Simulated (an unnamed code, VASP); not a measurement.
# MoSe2: VASP beside the unnamed code, part 2 of 2

Wanted: the spread between two codes on one cell, functional and k mesh. The cell is taken from a series of runs on this material, whose earlier steps may have relaxed, scaled, displaced or heated it; both programs get it as it stands.

VASP 6.6.1 and the unnamed code.

So far: Starting point; VASP: zone-centre phonons, LDA.

## Step 2: VASP: zone-centre phonons, LDA (continued)

Level of this step: LDA, no spin polarisation; plane waves and PAW (Mo_sv, Se) (VASP).

Numbers of over 12 decimals in the logs are rounded to 6 here.

Parts of OUTCAR (step 2):

```text
ion  position               nearest neighbor table
   1  0.333  0.667  0.250-   4 2.50   6 2.50   4 2.50   6 2.50   4 2.50   6 2.50
   2  0.667  0.333  0.750-   3 2.50   5 2.50   3 2.50   5 2.50   3 2.50   5 2.50
   3  0.333  0.667  0.618-   2 2.50   2 2.50   2 2.50
   4  0.667  0.333  0.118-   1 2.50   1 2.50   1 2.50
   5  0.333  0.667  0.882-   2 2.50   2 2.50   2 2.50
   6  0.667  0.333  0.382-   1 2.50   1 2.50   1 2.50

  LATTYP: Found a hexagonal cell.
 ALAT       =     3.2409690675
 C/A-ratio  =     3.8898222730

 Subroutine GETGRP returns: Found 24 space group operations
 (whereof 12 operations were pure point group operations)

The static configuration has the point symmetry D_3d.
 The point group associated with its full space group is D_6h.

 Found     24 irreducible k-points:

   k-points           NKPTS =     24   k-points in BZ     NKDIM =     24   number of bands    NBANDS=     32

   dimension x,y,z NGX =    24 NGY =   24 NGZ =   96
   dimension x,y,z NGXF=    48 NGYF=   48 NGZF=  192

   ENCUT  =  500.0 eV  36.75 Ry    6.06 a.u.   5.91  5.91 22.99*2*pi/ulx,y,z

   NELECT =      52.0000    total number of electrons

 k-points in reciprocal lattice and weights: Automatic mesh
   0.00000000  0.00000000  0.00000000       0.006
   0.11111111  0.00000000  0.00000000       0.037
   0.22222222  0.00000000  0.00000000       0.037
   0.33333333 -0.00000000  0.00000000       0.037
   0.44444444  0.00000000  0.00000000       0.037
   0.11111111  0.11111111  0.00000000       0.037
   0.22222222  0.11111111  0.00000000       0.074
   0.33333333  0.11111111  0.00000000       0.074
   0.44444444  0.11111111  0.00000000       0.037
[...]
0.33333333  0.22222222  0.50000000       0.074
   0.33333333  0.33333333  0.50000000       0.012

 average (electrostatic) potential at core
       1 -74.7722       2 -74.7722       3 -57.4786       4 -57.4786       5 -57.4786
       6 -57.4786

  Total        0.8979382      0.8979382      1.0361278     -0.0000000      0.0000000      0.0000000
  in kB       12.5450378     12.5450378     14.4756768     -0.0000000      0.0000000      0.0000000
  external PRESSURE =      13.1885841 kB  Pullay stress =       0.0000000 kB

  energy-cutoff  :      500.00
  volume of cell :      114.68
      direct lattice vectors                 reciprocal lattice vectors
     3.240969068  0.000000000  0.000000000     0.308549690  0.178141246  0.000000000
    -1.620484534  2.806761545  0.000000000     0.000000000  0.356282493  0.000000000
     0.000000000  0.000000000 12.606793665     0.000000000  0.000000000  0.079322310

 POSITION                                       TOTAL-FORCE (eV/Angst)
[...]
1.62048      0.93559      9.45510         0.000000     -0.000000     -0.000000
     -0.00000      1.87117      7.79677        -0.000000     -0.000000     -0.079455
      1.62048      0.93559      1.49337         0.000000      0.000000     -0.079455
     -0.00000      1.87117     11.11342        -0.000000     -0.000000      0.079455
      1.62048      0.93559      4.81002         0.000000      0.000000      0.079455
 -----------------------------------------------------------------------------------
    total drift:                               -0.000000      0.000000     -0.000000

 Eigenvectors and eigenvalues of the dynamical matrix
 ----------------------------------------------------

   1 f  =   10.808020 THz    67.908794 2PiTHz  360.516748 cm-1    44.698360 meV
             X         Y         Z           dx          dy          dz
     -0.000000  1.871174  3.151698    -0.000000    0.000000   -0.554740
      1.620485  0.935587  9.455095    -0.000000   -0.000000    0.554740
     -0.000000  1.871174  7.796770     0.000000    0.000000   -0.310051
      1.620485  0.935587  1.493373     0.000000   -0.000000    0.310051
     -0.000000  1.871174 11.113420    -0.000000    0.000000   -0.310051
      1.620485  0.935587  4.810023     0.000000   -0.000000    0.310051

   2 f  =   10.673504 THz    67.063604 2PiTHz  356.029774 cm-1    44.142046 meV
             X         Y         Z           dx          dy          dz
     -0.000000  1.871174  3.151698     0.000000   -0.000000    0.557633
      1.620485  0.935587  9.455095    -0.000000   -0.000000    0.557633
     -0.000000  1.871174  7.796770     0.000000    0.000000   -0.307445
      1.620485  0.935587  1.493373    -0.000000    0.000000   -0.307445
     -0.000000  1.871174 11.113420    -0.000000    0.000000   -0.307445
      1.620485  0.935587  4.810023    -0.000000    0.000000   -0.307445

   3 f  =    8.731136 THz    54.859343 2PiTHz  291.239333 cm-1    36.109059 meV
             X         Y         Z           dx          dy          dz
     -0.000000  1.871174  3.151698     0.178710   -0.528232   -0.000000
      1.620485  0.935587  9.455095     0.178710   -0.528232    0.000000
     -0.000000  1.871174  7.796770    -0.098525    0.291221    0.000000
      1.620485  0.935587  1.493373    -0.098525    0.291221   -0.000000
     -0.000000  1.871174 11.113420    -0.098525    0.291221    0.000000
      1.620485  0.935587  4.810023    -0.098525    0.291221    0.000000

   4 f  =    8.731136 THz    54.859343 2PiTHz  291.239333 cm-1    36.109059 meV
             X         Y         Z           dx          dy          dz
     -0.000000  1.871174  3.151698    -0.528232   -0.178710   -0.000000
      1.620485  0.935587  9.455095    -0.528232   -0.178710   -0.000000
     -0.000000  1.871174  7.796770     0.291221    0.098525    0.000000
      1.620485  0.935587  1.493373     0.291221    0.098525    0.000000
     -0.000000  1.871174 11.113420     0.291221    0.098525   -0.000000
      1.620485  0.935587  4.810023     0.291221    0.098525   -0.000000

   5 f  =    8.723036 THz    54.808453 2PiTHz  290.969169 cm-1    36.075563 meV
             X         Y         Z           dx          dy          dz
     -0.000000  1.871174  3.151698     0.178968   -0.528987   -0.000000
      1.620485  0.935587  9.455095    -0.178968    0.528987   -0.000000
     -0.000000  1.871174  7.796770     0.098294   -0.290534   -0.000000
      1.620485  0.935587  1.493373    -0.098294    0.290534   -0.000000
     -0.000000  1.871174 11.113420     0.098294   -0.290534   -0.000000
      1.620485  0.935587  4.810023    -0.098294    0.290534    0.000000

   6 f  =    8.723036 THz    54.808453 2PiTHz  290.969169 cm-1    36.075563 meV
             X         Y         Z           dx          dy          dz
     -0.000000  1.871174  3.151698    -0.528987   -0.178968    0.000000
      1.620485  0.935587  9.455095     0.528987    0.178968    0.000000
     -0.000000  1.871174  7.796770    -0.290534   -0.098294    0.000000
      1.620485  0.935587  1.493373     0.290534    0.098294    0.000000
     -0.000000  1.871174 11.113420    -0.290534   -0.098294   -0.000000
      1.620485  0.935587  4.810023     0.290534    0.098294   -0.000000

   7 f  =    7.485853 THz    47.035003 2PiTHz  249.701186 cm-1    30.958987 meV
             X         Y         Z           dx          dy          dz
     -0.000000  1.871174  3.151698    -0.000000    0.000000   -0.000000
      1.620485  0.935587  9.455095    -0.000000    0.000000   -0.000000
     -0.000000  1.871174  7.796770     0.000000   -0.000000   -0.500000
      1.620485  0.935587  1.493373     0.000000   -0.000000   -0.500000
     -0.000000  1.871174 11.113420    -0.000000    0.000000    0.500000
      1.620485  0.935587  4.810023    -0.000000    0.000000    0.500000

   8 f  =    7.360414 THz    46.246848 2PiTHz  245.516998 cm-1    30.440215 meV
             X         Y         Z           dx          dy          dz
     -0.000000  1.871174  3.151698    -0.000000    0.000000   -0.000000
      1.620485  0.935587  9.455095     0.000000   -0.000000    0.000000
     -0.000000  1.871174  7.796770    -0.000000    0.000000    0.500000
      1.620485  0.935587  1.493373     0.000000   -0.000000   -0.500000
     -0.000000  1.871174 11.113420     0.000000   -0.000000   -0.500000
      1.620485  0.935587  4.810023    -0.000000    0.000000    0.500000

   9 f  =    5.188399 THz    32.599672 2PiTHz  173.066362 cm-1    21.457484 meV
             X         Y         Z           dx          dy          dz
     -0.000000  1.871174  3.151698    -0.000000   -0.000000    0.000000
      1.620485  0.935587  9.455095     0.000000   -0.000000   -0.000000
     -0.000000  1.871174  7.796770    -0.160234    0.473630   -0.000000
      1.620485  0.935587  1.493373    -0.160234    0.473630   -0.000000
     -0.000000  1.871174 11.113420     0.160234   -0.473630   -0.000000
      1.620485  0.935587  4.810023     0.160234   -0.473630    0.000000

  10 f  =    5.188399 THz    32.599672 2PiTHz  173.066362 cm-1    21.457484 meV
             X         Y         Z           dx          dy          dz
     -0.000000  1.871174  3.151698     0.000000    0.000000    0.000000
      1.620485  0.935587  9.455095     0.000000   -0.000000    0.000000
     -0.000000  1.871174  7.796770    -0.473630   -0.160234   -0.000000
      1.620485  0.935587  1.493373    -0.473630   -0.160234    0.000000
     -0.000000  1.871174 11.113420     0.473630    0.160234    0.000000
      1.620485  0.935587  4.810023     0.473630    0.160234    0.000000

  11 f  =    5.113183 THz    32.127073 2PiTHz  170.557410 cm-1    21.146414 meV
             X         Y         Z           dx          dy          dz
     -0.000000  1.871174  3.151698     0.000000    0.000000    0.000000
      1.620485  0.935587  9.455095     0.000000    0.000000   -0.000000
     -0.000000  1.871174  7.796770    -0.160235    0.473629   -0.000000
      1.620485  0.935587  1.493373     0.160235   -0.473629    0.000000
     -0.000000  1.871174 11.113420     0.160235   -0.473629   -0.000000
      1.620485  0.935587  4.810023    -0.160235    0.473629   -0.000000

  12 f  =    5.113183 THz    32.127073 2PiTHz  170.557410 cm-1    21.146414 meV
             X         Y         Z           dx          dy          dz
     -0.000000  1.871174  3.151698     0.000000    0.000000    0.000000
      1.620485  0.935587  9.455095     0.000000   -0.000000    0.000000
     -0.000000  1.871174  7.796770    -0.473629   -0.160235    0.000000
      1.620485  0.935587  1.493373     0.473629    0.160235   -0.000000
     -0.000000  1.871174 11.113420     0.473629    0.160235    0.000000
      1.620485  0.935587  4.810023    -0.473629   -0.160235   -0.000000

  13 f  =    1.502205 THz     9.438632 2PiTHz   50.108164 cm-1     6.212618 meV
             X         Y         Z           dx          dy          dz
     -0.000000  1.871174  3.151698     0.000000    0.000000    0.438478
      1.620485  0.935587  9.455095    -0.000000   -0.000000   -0.438478
     -0.000000  1.871174  7.796770    -0.000000   -0.000000   -0.392261
      1.620485  0.935587  1.493373     0.000000    0.000000    0.392261
     -0.000000  1.871174 11.113420    -0.000000   -0.000000   -0.392261
      1.620485  0.935587  4.810023     0.000000    0.000000    0.392261
    [... 43 further lines ...]
     -0.000000  1.871174 11.113420     0.000000    0.000000   -0.394306
      1.620485  0.935587  4.810023     0.000000    0.000000   -0.394306

 ELASTIC MODULI CONTR FROM IONIC RELAXATION (kBar)
 Direction    XX          YY          ZZ          XY          YZ          ZX
 --------------------------------------------------------------------------------
 XX        -411.6940   -237.9703   -857.9225      0.0000     -0.0000      0.0000
 YY        -237.9703   -411.6940   -857.9225      0.0000      0.0000     -0.0000
 ZZ        -857.9225   -857.9225  -2265.8813      0.0000      0.0000     -0.0000
 XY           0.0000      0.0000      0.0000    -86.8618     -0.0000      0.0000
 YZ          -0.0000      0.0000      0.0000     -0.0000  -1205.9614      0.0000
 ZX           0.0000     -0.0000     -0.0000      0.0000      0.0000  -1003.7424
 --------------------------------------------------------------------------------
```

This run has no spin polarisation, so a moment on Mo, if there is one, isn't seen.

## Step 3: unnamed code: zone-centre phonons, LDA

The unnamed code runs on its PAW soft_1 files.

The same cell, functional (in two slightly different forms) and mesh now go to the unnamed code, which takes its cutoff from its data sets.

input.yaml reads:

```yaml
crystal:
  lattice:
    - [3.2409690675, 0.0, 0.0]
    - [-1.6204845338, 2.8067615454, 0.0]
    - [0.0, 0.0, 12.606793665]
  atoms:
    - { symbol: Mo, position: [0.3333333333, 0.6666666667, 0.25] }
    - { symbol: Mo, position: [0.6666666667, 0.3333333333, 0.75] }
    - { symbol: Se, position: [0.3333333333, 0.6666666667, 0.6184578282] }
    - { symbol: Se, position: [0.6666666667, 0.3333333333, 0.1184578282] }
    - { symbol: Se, position: [0.3333333333, 0.6666666667, 0.8815421718] }
    - { symbol: Se, position: [0.6666666667, 0.3333333333, 0.3815421718] }
kpoints:
  mp_grid: { grid: [9, 9, 2] }
hamiltonian:
  xc: lda
  pseudopotentials: { kind: paw, paw: { folder: soft_1 }, xc_functional: pbe }
scf:
  occupations: { method: fixed }
output:
  eigenvalues: true
phonons:
  method: dfpt
```

The run is started by

```bash
dft run input.yaml --threads 4 --pin off --max-ram 8192MiB --backend cpu --events-out ev --progress --plain --runs-dir out
```

Output:

```text
Engine: dft, x86_64-unknown-linux-gnu
Pseudopotentials: kind: paw
Pseudopotential: Mo, paw, valence charge 14, recommended cutoff 420 eV (normal), soft_1/Mo.paw
Pseudopotential: Se, paw, valence charge 16, recommended cutoff 420 eV (normal), soft_1/Se.paw
Functional definition: SPW92
  exchange = slater_x
  correlation = pw_c
Crystal: 6 atoms, lattice volume = 114.679 Å³
Basis set: ecut = 420 eV, 2287 PW (Γ), exchange–correlation on 48×48×180 points (8 copies of the dense FFT grid, shifted against one another)
Bands: 56, of which v1, the nominal top of the filled ones, is band 46 counted from 1 (45 counted from 0)
Symmetry: 24 space group operations
k-points: 50 of 162 (irreducible under 2 space group operations, time reversal used)
Non-local potential: Mo, projectors of the file, l = 0: 3, l = 1: 2, l = 2: 2, l = 3: 1
Non-local potential: Se, projectors of the file, l = 0: 2, l = 1: 2, l = 2: 3, l = 3: 1
PAW form: soft (Blöchl's): semilocal exchange-correlation on the pseudo side does not see the compensation charge
PAW frozen core: Mo, regenerated for the run's functional, and the local potential with it (the file was generated under x = pbe(κ = 0.804, μ = 0.219515), c = pbe(β = 0.066725))
PAW frozen core: Se, regenerated for the run's functional, and the local potential with it (the file was generated under x = pbe(κ = 0.804, μ = 0.219515), c = pbe(β = 0.066725))
PAW one-centre angular grid: Mo, 590 points (default); XC on 64 Gauss nodes
PAW one-centre angular grid: Se, 590 points (default); XC on 64 Gauss nodes
Initial density: superposition of atomic densities (chi_scale 0.1, normalization cell, long waves kept (reshape's long-wave potential 0.08 eV rms))
Initial wavefunctions: pseudopotential atomic-orbital guess
Functional: x = slater, c = lda
SCF iter   1: F=—  HF=-31224.865033 eV  |F-HF|=—  |Δ(HF+E_count)|=         —  Δρ=4.43e-2  dr2=5.98e0  ethr=3.10e-3  ⟨swp⟩=4.8  Hψ=8580  notcnv=0  defer=303
preconditioner: auto → Resta (q_TF=auto, 2.630 Å⁻¹)  ε∞=6.4  [insulator: Δε(μ)=0.717 eV  Ē_g=8.952 eV  n_scr=40 (ndim 8)  ℏωp=20.8 eV  f_vac=0.009  ε∞_Penn≈6.4]
SCF iter   2: F=—  HF=-31223.696432 eV  |F-HF|=—  |Δ(HF+E_count)|=    1.17e0  Δρ=2.72e-2  dr2=1.50e0  ethr=3.10e-3  ⟨swp⟩=2.0  Hψ=3792  notcnv=0  defer=244
SCF iter   3: F=—  HF=-31223.285010 eV  |F-HF|=—  |Δ(HF+E_count)|=   4.11e-1  Δρ=1.30e-2  dr2=5.87e-1  ethr=1.64e-3  ⟨swp⟩=2.4  Hψ=4032  notcnv=0  defer=217
SCF iter   4: F=—  HF=-31223.207813 eV  |F-HF|=—  |Δ(HF+E_count)|=   7.72e-2  Δρ=3.40e-3  dr2=1.61e-2  ethr=6.38e-4  ⟨swp⟩=2.0  Hψ=3304  notcnv=0  defer=368
SCF iter   5: F=—  HF=-31223.204761 eV  |F-HF|=—  |Δ(HF+E_count)|=   3.05e-3  Δρ=7.39e-4  dr2=1.91e-3  ethr=1.74e-5  ⟨swp⟩=2.1  Hψ=4548  notcnv=0  defer=392
SCF iter   6: F=—  HF=-31223.204604 eV  |F-HF|=—  |Δ(HF+E_count)|=   1.57e-4  Δρ=2.80e-4  dr2=1.01e-4  ethr=2.07e-6  ⟨swp⟩=2.0  Hψ=4961  notcnv=0  defer=394
SCF iter   7: F=—  HF=-31223.204515 eV  |F-HF|=—  |Δ(HF+E_count)|=   8.86e-5  Δρ=1.12e-4  dr2=3.48e-5  ethr=1.10e-7  ⟨swp⟩=2.0  Hψ=4898  notcnv=0  defer=150
SCF iter   8: F=—  HF=-31223.204514 eV  |F-HF|=—  |Δ(HF+E_count)|=   1.32e-6  Δρ=3.67e-5  dr2=1.09e-6  ethr=3.78e-8  ⟨swp⟩=2.0  Hψ=3388  notcnv=0  defer=102
SCF iter   9: F=—  HF=-31223.204514 eV  |F-HF|=—  |Δ(HF+E_count)|=   6.50e-7  Δρ=6.76e-6  dr2=5.29e-8  ethr=1.19e-9  ⟨swp⟩=2.0  Hψ=3534  notcnv=0  defer=102
SCF iter  10: F=—  HF=-31223.204514 eV  |F-HF|=—  |Δ(HF+E_count)|=   2.96e-8  Δρ=2.24e-6  dr2=3.41e-9  ethr=5.75e-11  ⟨swp⟩=2.0  Hψ=4885  notcnv=0  defer=102
SCF iter  11: F=—  HF=-31223.204514 eV  |F-HF|=—  |Δ(HF+E_count)|=  2.58e-10  Δρ=5.70e-7  dr2=2.00e-10  ethr=3.70e-12  ⟨swp⟩=2.0  Hψ=4895  notcnv=0  defer=102
SCF iter  12: F=-31223.204514 eV  HF=-31223.204514 eV  |F-HF|=3.64e-11  |Δ(HF+E_count)|=  5.09e-11  Δρ=1.22e-7  dr2=3.60e-11  ethr=1.00e-12  ⟨swp⟩=13.3  Hψ=15434  notcnv=0
SCF 1 converged in 12 iterations: F = -31223.204514 eV  dr2 = 3.60e-11
  greatest PAW one-centre occupation: 1.000 electrons in one spin orbital (limit 2), on the Se atom at site 4 (counted from 0), in its partial waves of l = 2
DFPT response loops at Γ: preconditioner auto → Resta (q_TF=auto, 2.630 Å⁻¹)  ε∞=8.7 (no band partly filled); β = 1.00, the filter's whole step (`scf.mixing.beta` (0.50) is not read by the response loops at its default; to damp them type it under 1.00, their step now; it binds the ground state too); Broyden in place of MSR1
SCF converged after 12 iterations
Free energy (F): -31223.204514 eV
Harris-Foulkes:  -31223.204514 eV  (|F-HF|=3.64e-11)
Internal energy: -31223.204514 eV  (E = F + TS)
E sigma→0 (E₀):  -31223.204514 eV
Fermi energy:    12.797019 eV
--- Per-component energies (eV) ---
  E_band       = -1608.573857
  E_kinetic    = 1297.404605
  E_local      = -12197.618864  (includes V_loc(G=0)·N_el)
  E_nonlocal   = -1093.377716
  E_hartree    = 6147.627449
  E_xc         = -693.538969
  E_vxc        = -806.235469  (∫ρ·V_xc dr)
  E_paw        = -14383.409590  (= ΣΔE_a)
  E_vpaw       = -1104.000055  (= ΣTr[D̂ρ^β])
  E_aug_tail   = -0.001419  (compensation charges beyond the density's cutoff)
  E_ewald      = -10310.105082
  E_core_change = 9.815071  (= ΣΔE_core)
  E_smearing   = -0.000000  (= −TS)
  E_closure    = -0.000000  (closes the sum)
  Σ components = -31223.204514   (vs F -31223.204514, Δ=0.00e0)
--- Band table (eV; the first three rows and the last of 50) ---
  k-point 0: bands = [... 42 lower, 11.2514, 11.4673, 12.1162, 12.7970, 15.3248, 15.3248, 15.4152, 15.4152, ... 6 higher]
  k-point 1: bands = [... 42 lower, 11.2198, 11.2198, 12.6255, 12.6255, 15.3433, 15.3433, 15.3433, 15.3433, ... 6 higher]
  k-point 2: bands = [... 42 lower, 11.2162, 11.5187, 12.2524, 12.4673, 14.9217, 14.9603, 15.0609, 15.1664, ... 6 higher]
  k-point 49: bands = [... 42 lower, 10.8470, 10.8470, 11.7521, 11.7521, 14.0214, 14.0214, 14.7813, 14.7813, ... 6 higher]
--- Phonons (Γ-DFPT): 4 representative perturbations + reference, on 50 of 162 k-points (Σ response iterations 14) ---
  k mesh reduced under 2 symmetry operations, with k and −k counted as one. Each operation leaves every solved perturbation unchanged. A smaller set is not used because it would not reduce the number of displacements times k-points to solve
  ASR residual: 1.920e-4 → 0.000e0 eV/Å²; symmetrization residual: 2.810e-5 eV/Å²
  ASR residual per site (eV/Å²): 1.92e-4 1.92e-4 1.73e-5 1.73e-5 1.73e-5 1.73e-5
  Γ frequencies (cm⁻¹): 0.00 0.00 0.00 31.44 31.44 50.91 169.97 169.97 172.08 172.08 243.97 248.28 290.08 290.08 290.35 290.35 353.99 357.95
  non-analytic LO–TO correction: not included (Born effective charges unavailable; polar crystals: no LO–TO splitting at Γ)
```

The job ended after 81 s (4 threads of Intel Xeon at 2.50GHz (Skylake/Cascade Lake), shared host; peak memory 1.3 GiB).

## Step 4: Comparison

Known differences besides the potentials themselves: the two LDA forms differ slightly; fixed occupations in the unnamed code, narrow Gaussian smearing in VASP; the data sets hold 92 valence electrons in the unnamed code (on its PAW soft_1 files) and 52 in VASP; the cutoff is 420 eV in the unnamed code and 500 eV in VASP; VASP's log shows a relativistic correction to its local exchange, the unnamed code's none. Total energies have different zeros and are not compared.

The two programs side by side:

| quantity | unnamed code | VASP | difference |
| --- | --- | --- | --- |
| optical mode 1 to 2 (cm⁻¹) | 31.4 | 31.1 | +0.3 |
| optical mode 3 (cm⁻¹) | 50.9 | 50.1 | +1.60 % |
| optical mode 4 to 5 (cm⁻¹) | 170.0 | 170.6 | -0.34 % |
| optical mode 6 to 7 (cm⁻¹) | 172.1 | 173.1 | -0.57 % |
| optical mode 8 (cm⁻¹) | 244.0 | 245.5 | -0.63 % |
| optical mode 9 (cm⁻¹) | 248.3 | 249.7 | -0.57 % |
| optical mode 10 to 11 (cm⁻¹) | 290.1 | 291.0 | -0.31 % |
| optical mode 12 to 13 (cm⁻¹) | 290.4 | 291.2 | -0.31 % |
| optical mode 14 (cm⁻¹) | 354.0 | 356.0 | -0.57 % |
| optical mode 15 (cm⁻¹) | 357.9 | 360.5 | -0.71 % |

Modes are paired by rising frequency, not by their patterns, so a pair may set unlike modes beside each other; they are those without the splitting of longitudinal modes.

## Step 5: Summary of results

```yaml
r_m_s_difference_of_the_optical_zone_centre_modes_each_program_s_sorted_by_frequency_zone_centre_phonons_lda: 1.2 cm⁻¹
difference_in_optical_mode_3_zone_centre_phonons_lda: +1.6 %
```

**Reading.** The r.m.s. difference of the optical zone-centre modes, each program's sorted by frequency is 1.2 cm⁻¹ (zone-centre phonons, LDA). The data sets hold unlike numbers of valence electrons (92 in the unnamed code and 52 in VASP), so part of the differences may come from the potentials. Among the rows given in per cent, the largest difference of the zone-centre phonons, LDA pair is in optical mode 3, +1.6 %. Such differences can come from data sets, numerical settings and the points named under the comparisons, not from the functional's error against experiment.

[Lines on the potential files, build, host, timing and source positions are cut from VASP's logs without a mark.]

[Logs are printed without paths, hosts, clocks, repeated set-up lines and the standing remarks that a program may print on its own settings, such as how far it seeks lower states.]

[Hosts, paths, dates, database ids (printed as entryN), source tags and the programs' standing remarks are cut or masked in the printed files.]

[VASP runs that did not converge can be left out without a line of their own.]
